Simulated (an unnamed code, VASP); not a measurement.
# SnS2 (Berndtite-2T): VASP beside the unnamed code, part 2 of 2

Wanted: the spread between two codes on one cell, functional and k mesh. The cell is taken from a series of runs on this material, whose earlier steps may have relaxed, scaled, displaced or heated it; both programs get it as it stands.

VASP 6.6.1 and the unnamed code.

So far: The structure; VASP: zone-centre phonons, PBEsol.

### Step 3. The unnamed code: zone-centre phonons, PBEsol

Level of this step: the unnamed code beside VASP: Kohn-Sham DFT, plane waves, PBEsol (unnamed code).

The unnamed code runs on its default PAW (the set named soft_2) files.

The same cell, functional and mesh now go to the unnamed code, which takes its cutoff from its data sets.

File input.yaml:

```yaml
crystal:
  lattice:
    - [3.6509775826, 0.0, 0.0]
    - [-1.8254887913, 3.1618393352, 0.0]
    - [0.0, 0.0, 6.0699048215]
  atoms:
    - { symbol: Sn, position: [0.0, 0.0, 0.0] }
    - { symbol: S, position: [0.3333333333, 0.6666666667, 0.2428275541] }
    - { symbol: S, position: [0.6666666667, 0.3333333333, 0.7571724459] }
kpoints:
  mp_grid: { grid: [9, 9, 4] }
hamiltonian:
  xc: pbesol
scf:
  occupations: { method: fixed }
output:
  eigenvalues: true
phonons:
  method: dfpt
  qmesh: [3, 3, 1]
  temperatures: { t_max: 1000, t_step: 50 }
  qpath:
    path:
      - [[0.0, 0.0, 0.0], [0.5, 0.0, 0.0], [0.33333333, 0.33333333, 0.0], [0.0, 0.0, 0.0], [0.0, 0.0, 0.5], [0.5, 0.0, 0.5], [0.33333333, 0.33333333, 0.5], [0.0, 0.0, 0.5]]
      - [[0.5, 0.0, 0.5], [0.5, 0.0, 0.0]]
      - [[0.33333333, 0.33333333, 0.5], [0.33333333, 0.33333333, 0.0]]
    npoints: 10
```

The run is started by

```
$ dft run input.yaml --threads 4 --pin off --max-ram 14336MiB --backend cpu --events-out ev --progress --plain --runs-dir out
```

Numbers of over 12 decimals in the logs are rounded to 6 here.

Log:

```text
Engine: dft, aarch64-unknown-linux-gnu
Pseudopotentials: kind: paw
Pseudopotential: Sn, paw, valence charge 14, recommended cutoff 420 eV (normal), Sn.paw
Pseudopotential: S, paw, valence charge 6, recommended cutoff 420 eV (normal), S.paw
Functional definition: PBEsol
  exchange = pbesol_x
  correlation = pbesol_c
Crystal: 3 atoms, lattice volume = 70.070 Å³
Basis set: ecut = 420 eV, 1341 PW (Γ), exchange–correlation on 50×50×90 points (8 copies of the dense FFT grid, shifted against one another)
Bands: 17, of which v1, the nominal top of the filled ones, is band 13 counted from 1 (12 counted from 0)
Symmetry: 12 space group operations
k-points: 43 of 324
Non-local potential: Sn, projectors of the file, l = 0: 2, l = 1: 2, l = 2: 2, l = 3: 2
Non-local potential: S, projectors of the file, l = 0: 2, l = 1: 2, l = 2: 2
PAW form: soft (Blöchl's): semilocal exchange-correlation on the pseudo side does not see the compensation charge
PAW frozen core: Sn, regenerated for the run's functional, and the local potential with it (the file was generated under x = pbe(κ = 0.804, μ = 0.219515), c = pbe(β = 0.066725))
PAW frozen core: S, regenerated for the run's functional, and the local potential with it (the file was generated under x = pbe(κ = 0.804, μ = 0.219515), c = pbe(β = 0.066725))
PAW one-centre angular grid: Sn, 590 points (default); XC on 64 Gauss nodes
PAW one-centre angular grid: S, 110 points (default); XC on 64 Gauss nodes
Initial density: superposition of atomic densities (neutral atoms: chi_scale 0, normalization atom), corrected by the library's trained network
Initial wavefunctions: pseudopotential atomic-orbital guess
Functional: x = pbesol(κ = 0.804, μ = 0.123457), c = pbesol(β = 0.046)
SCF iter   1: F=—  HF=-7720.840925 eV  |F-HF|=—  |Δ(HF+E_count)|=         —  Δρ=4.70e-3  dr2=2.43e-2  ethr=1.77e-3  ⟨swp⟩=5.0  Hψ=3433  notcnv=0  defer=80
preconditioner: auto → Resta (q_TF=auto, 2.313 Å⁻¹)  ε∞=3.0  [insulator: Δε(μ)=1.428 eV  Ē_g=15.958 eV  n_scr=22 (ndim 8)  ℏωp=22.6 eV  f_vac=0.032  ε∞_Penn≈3.0]
SCF iter   2: F=—  HF=-7720.833253 eV  |F-HF|=—  |Δ(HF+E_count)|=   7.67e-3  Δρ=1.76e-3  dr2=2.43e-3  ethr=9.34e-5  ⟨swp⟩=2.6  Hψ=1342  notcnv=0  defer=83
SCF iter   3: F=—  HF=-7720.832726 eV  |F-HF|=—  |Δ(HF+E_count)|=   5.28e-4  Δρ=4.73e-4  dr2=1.36e-4  ethr=9.35e-6  ⟨swp⟩=2.0  Hψ=1379  notcnv=0  defer=83
SCF iter   4: F=—  HF=-7720.832757 eV  |F-HF|=—  |Δ(HF+E_count)|=   3.06e-5  Δρ=1.81e-4  dr2=2.28e-5  ethr=5.23e-7  ⟨swp⟩=2.0  Hψ=1291  notcnv=0  defer=83
SCF iter   5: F=—  HF=-7720.832772 eV  |F-HF|=—  |Δ(HF+E_count)|=   1.57e-5  Δρ=2.71e-5  dr2=5.40e-7  ethr=8.75e-8  ⟨swp⟩=2.1  Hψ=965  notcnv=0  defer=2
SCF iter   6: F=—  HF=-7720.832774 eV  |F-HF|=—  |Δ(HF+E_count)|=   2.28e-6  Δρ=5.79e-6  dr2=2.70e-8  ethr=2.08e-9  ⟨swp⟩=2.0  Hψ=1193  notcnv=0
SCF iter   7: F=—  HF=-7720.832775 eV  |F-HF|=—  |Δ(HF+E_count)|=   8.54e-8  Δρ=1.02e-6  dr2=1.14e-9  ethr=1.04e-10  ⟨swp⟩=2.0  Hψ=1051  notcnv=0
SCF iter   8: F=—  HF=-7720.832775 eV  |F-HF|=—  |Δ(HF+E_count)|=   3.40e-9  Δρ=2.44e-7  dr2=4.07e-11  ethr=4.40e-12  ⟨swp⟩=2.0  Hψ=1199  notcnv=0
SCF iter   9: F=-7720.832775 eV  HF=-7720.832775 eV  |F-HF|=9.09e-13  |Δ(HF+E_count)|=  6.00e-11  Δρ=4.34e-8  dr2=1.74e-12  ethr=1.00e-12  ⟨swp⟩=8.0  Hψ=4413  notcnv=0
SCF 1 converged in 9 iterations: F = -7720.832775 eV  dr2 = 1.74e-12
  greatest PAW one-centre occupation: 0.994 electrons in one spin orbital (limit 2), on the Sn atom at site 0 (counted from 0), in its partial waves of l = 2
NSCF: frozen V_eff on 43 k-points
NSCF: frozen V_eff on 95 k-points
DFPT response loops at q = (0, 0, 0) (fractional): preconditioner auto → Resta (q_TF=auto, 2.313 Å⁻¹)  ε∞=6.4 (no band partly filled); β = 1.00, the filter's whole step (`scf.mixing.beta` (0.50) is not read by the response loops at its default; to damp them type it under 1.00, their step now; it binds the ground state too); Broyden in place of MSR1
NSCF: frozen V_eff on 360 k-points
DFPT response loops at q = (0, 0.333333, 0) (fractional): mixed as the last ones told, above
NSCF: frozen V_eff on 342 k-points
DFPT response loops at q = (0.333333, 0.333333, 0) (fractional): mixed as the last ones told, above
SCF converged after 9 iterations
Free energy (F): -7720.832775 eV
Harris-Foulkes:  -7720.832775 eV  (|F-HF|=9.09e-13)
Internal energy: -7720.832775 eV  (E = F + TS)
E sigma→0 (E₀):  -7720.832775 eV
Fermi energy:    5.919530 eV
--- Per-component energies (eV) ---
  E_band       = -130.850714
  E_kinetic    = 400.453719
  E_local      = -1683.888625  (includes V_loc(G=0)·N_el)
  E_nonlocal   = 29.115682
  E_hartree    = 883.477258
  E_xc         = -569.335275
  E_vxc        = -269.348090  (∫ρ·V_xc dr)
  E_paw        = -5239.554003  (= ΣΔE_a)
  E_vpaw       = -374.137943  (= ΣTr[D̂ρ^β])
  E_aug_tail   = 0.000003  (compensation charges beyond the density's cutoff)
  E_ewald      = -1541.510272
  E_core_change = 0.408738  (= ΣΔE_core)
  E_smearing   = -0.000000  (= −TS)
  E_closure    = 0.000000  (closes the sum)
  Σ components = -7720.832775   (vs F -7720.832775, Δ=0.00e0)
--- Band table (eV; the first three rows and the last of 43) ---
  k-point 0: bands = [... 9 lower, 5.3947, 5.7113, 5.7113, 5.8764, 7.8807, 9.5686, 11.3486, 11.3486]
  k-point 1: bands = [... 9 lower, 5.3613, 5.3613, 5.7624, 5.7624, 8.5127, 9.5981, 11.2519, 11.2519]
  k-point 2: bands = [... 9 lower, 5.3348, 5.3348, 5.8070, 5.8070, 8.9523, 9.6205, 11.1598, 11.1598]
  k-point 42: bands = [... 9 lower, 2.0097, 2.4851, 5.5840, 5.5840, 8.9339, 11.3291, 11.3291, 13.0729]
--- Phonons (Γ-DFPT): 4 representative perturbations + reference (Σ response iterations 12) ---
  ASR residual: 4.730e-5 → 0.000e0 eV/Å²; symmetrization residual: 8.056e-6 eV/Å²
  ASR residual per site (eV/Å²): 1.10e-5 4.73e-5 4.73e-5
  Γ frequencies (cm⁻¹): 0.00 0.00 0.00 200.07 200.07 203.87 203.87 303.88 339.23
--- Phonons (arbitrary-q DFPT): 3 irreducible q on the 3×3×1 mesh ---
  q = [0.0000, 0.0000, 0.0000] (star 1, of the zone-centre solve; hermiticity 9.14e-7, symmetrization 5.20e-13): -0.00 -0.00 0.00 200.07 200.07 203.87 203.87 303.88 339.23
  q = [0.0000, 0.3333, 0.0000] (star 6, 6 solved perturbations on 180 of 324 k-point pairs; hermiticity 9.71e-7, symmetrization 1.89e-12): 56.69 83.41 147.41 182.76 234.09 257.67 271.26 292.69 309.11
  q = [0.3333, 0.3333, 0.0000] (star 2, 4 solved perturbations in 476 linear systems a pass and spin channel, the states on 171 of 324 k-point pairs; hermiticity 1.12e-6, symmetrization 1.10e-7): 68.43 140.79 140.79 233.31 244.11 244.11 271.19 294.38 294.38
  sum rule: each row above includes the acoustic sum rule's correction from the zone centre's row sums; it moved no ω² by more than (0.63 cm⁻¹)²
  mesh force constants: q→R imaginary residual 0.00e0; ASR residual 4.730e-5 → 0.000e0 eV/Å²; symmetrization residual 8.882e-15 eV/Å²
  interpolated dispersion: 93 rows × 9 modes
  density of states and harmonic sums: on the 21×21×10 q-mesh, interpolated from the force constants of a 3×3×1 supercell (no non-analytic term)
  largest difference from the sums on the solved wave vectors: F 4.74e-2 eV, S 6.15e-5 and C_V 1.42e-5 eV/K
  zero-point energy: 0.112673 eV/cell   skipped modes (ω ≤ 0): 100, of them read as no rigid motion or as one in doubt: 97 (1.694e-1 modes/cell left out, lowest -22.08 cm⁻¹)   left out of the sums: 1.89e-2 of the cell's modes: C_V's classical limit lies that fraction below 3 k_B per atom; for a crystal, a wire or a layer, F and S can be off by more, and a phonons.interpolated_qmesh denser along its periods is the remedy for the sampling
```

It took 45 s on 4 threads of Arm Neoverse V2, shared host; peak memory 0.81 GiB.

### Step 4. Differences

Known differences besides the potentials themselves: fixed occupations in the unnamed code, narrow Gaussian smearing in VASP; VASP's run holds the zone centre alone; the cutoff is 420 eV in the unnamed code and 500 eV in VASP; the unnamed code makes its cores anew for this functional, VASP keeps those of its PBE data sets. Total energies have different zeros and are not compared.

Both answers:

```tsv
quantity	unnamed code	VASP	difference
optical mode 1 to 2 (cm⁻¹)	200.1	198.9	+0.57 %
optical mode 3 to 4 (cm⁻¹)	203.9	202.7	+0.56 %
optical mode 5 (cm⁻¹)	303.9	304.1	-0.07 %
optical mode 6 (cm⁻¹)	339.2	340.0	-0.22 %
```

Modes are paired by rising frequency, not by their patterns, so a pair may set unlike modes beside each other; they are those without the splitting of longitudinal modes.

### Step 5. Summary of results

```yaml
r_m_s_difference_of_the_optical_zone_centre_modes_each_program_s_sorted_by_frequency_zone_centre_phonons_pbesol: 0.98 cm⁻¹
difference_in_optical_mode_1_to_2_zone_centre_phonons_pbesol: +0.6 %
```

What this shows: The r.m.s. difference of the optical zone-centre modes, each program's sorted by frequency is 0.98 cm⁻¹ (zone-centre phonons, PBEsol). Among the rows given in per cent, the largest difference of the zone-centre phonons, PBEsol pair is in optical mode 1 to 2, +0.6 %. Such differences can come from data sets, numerical settings and the points named under the comparisons, not from the functional's error against experiment.

[Lines on the potential files, build, host, timing and source positions are cut from VASP's logs without a mark.]

[Logs are printed without paths, hosts, clocks, repeated set-up lines and the standing remarks that a program may print on its own settings, such as how far it seeks lower states.]

[Hosts, paths, dates, database ids (printed as entryN), source tags and the programs' standing remarks are cut or masked in the printed files.]

[VASP runs that did not converge can be left out without a line of their own.]
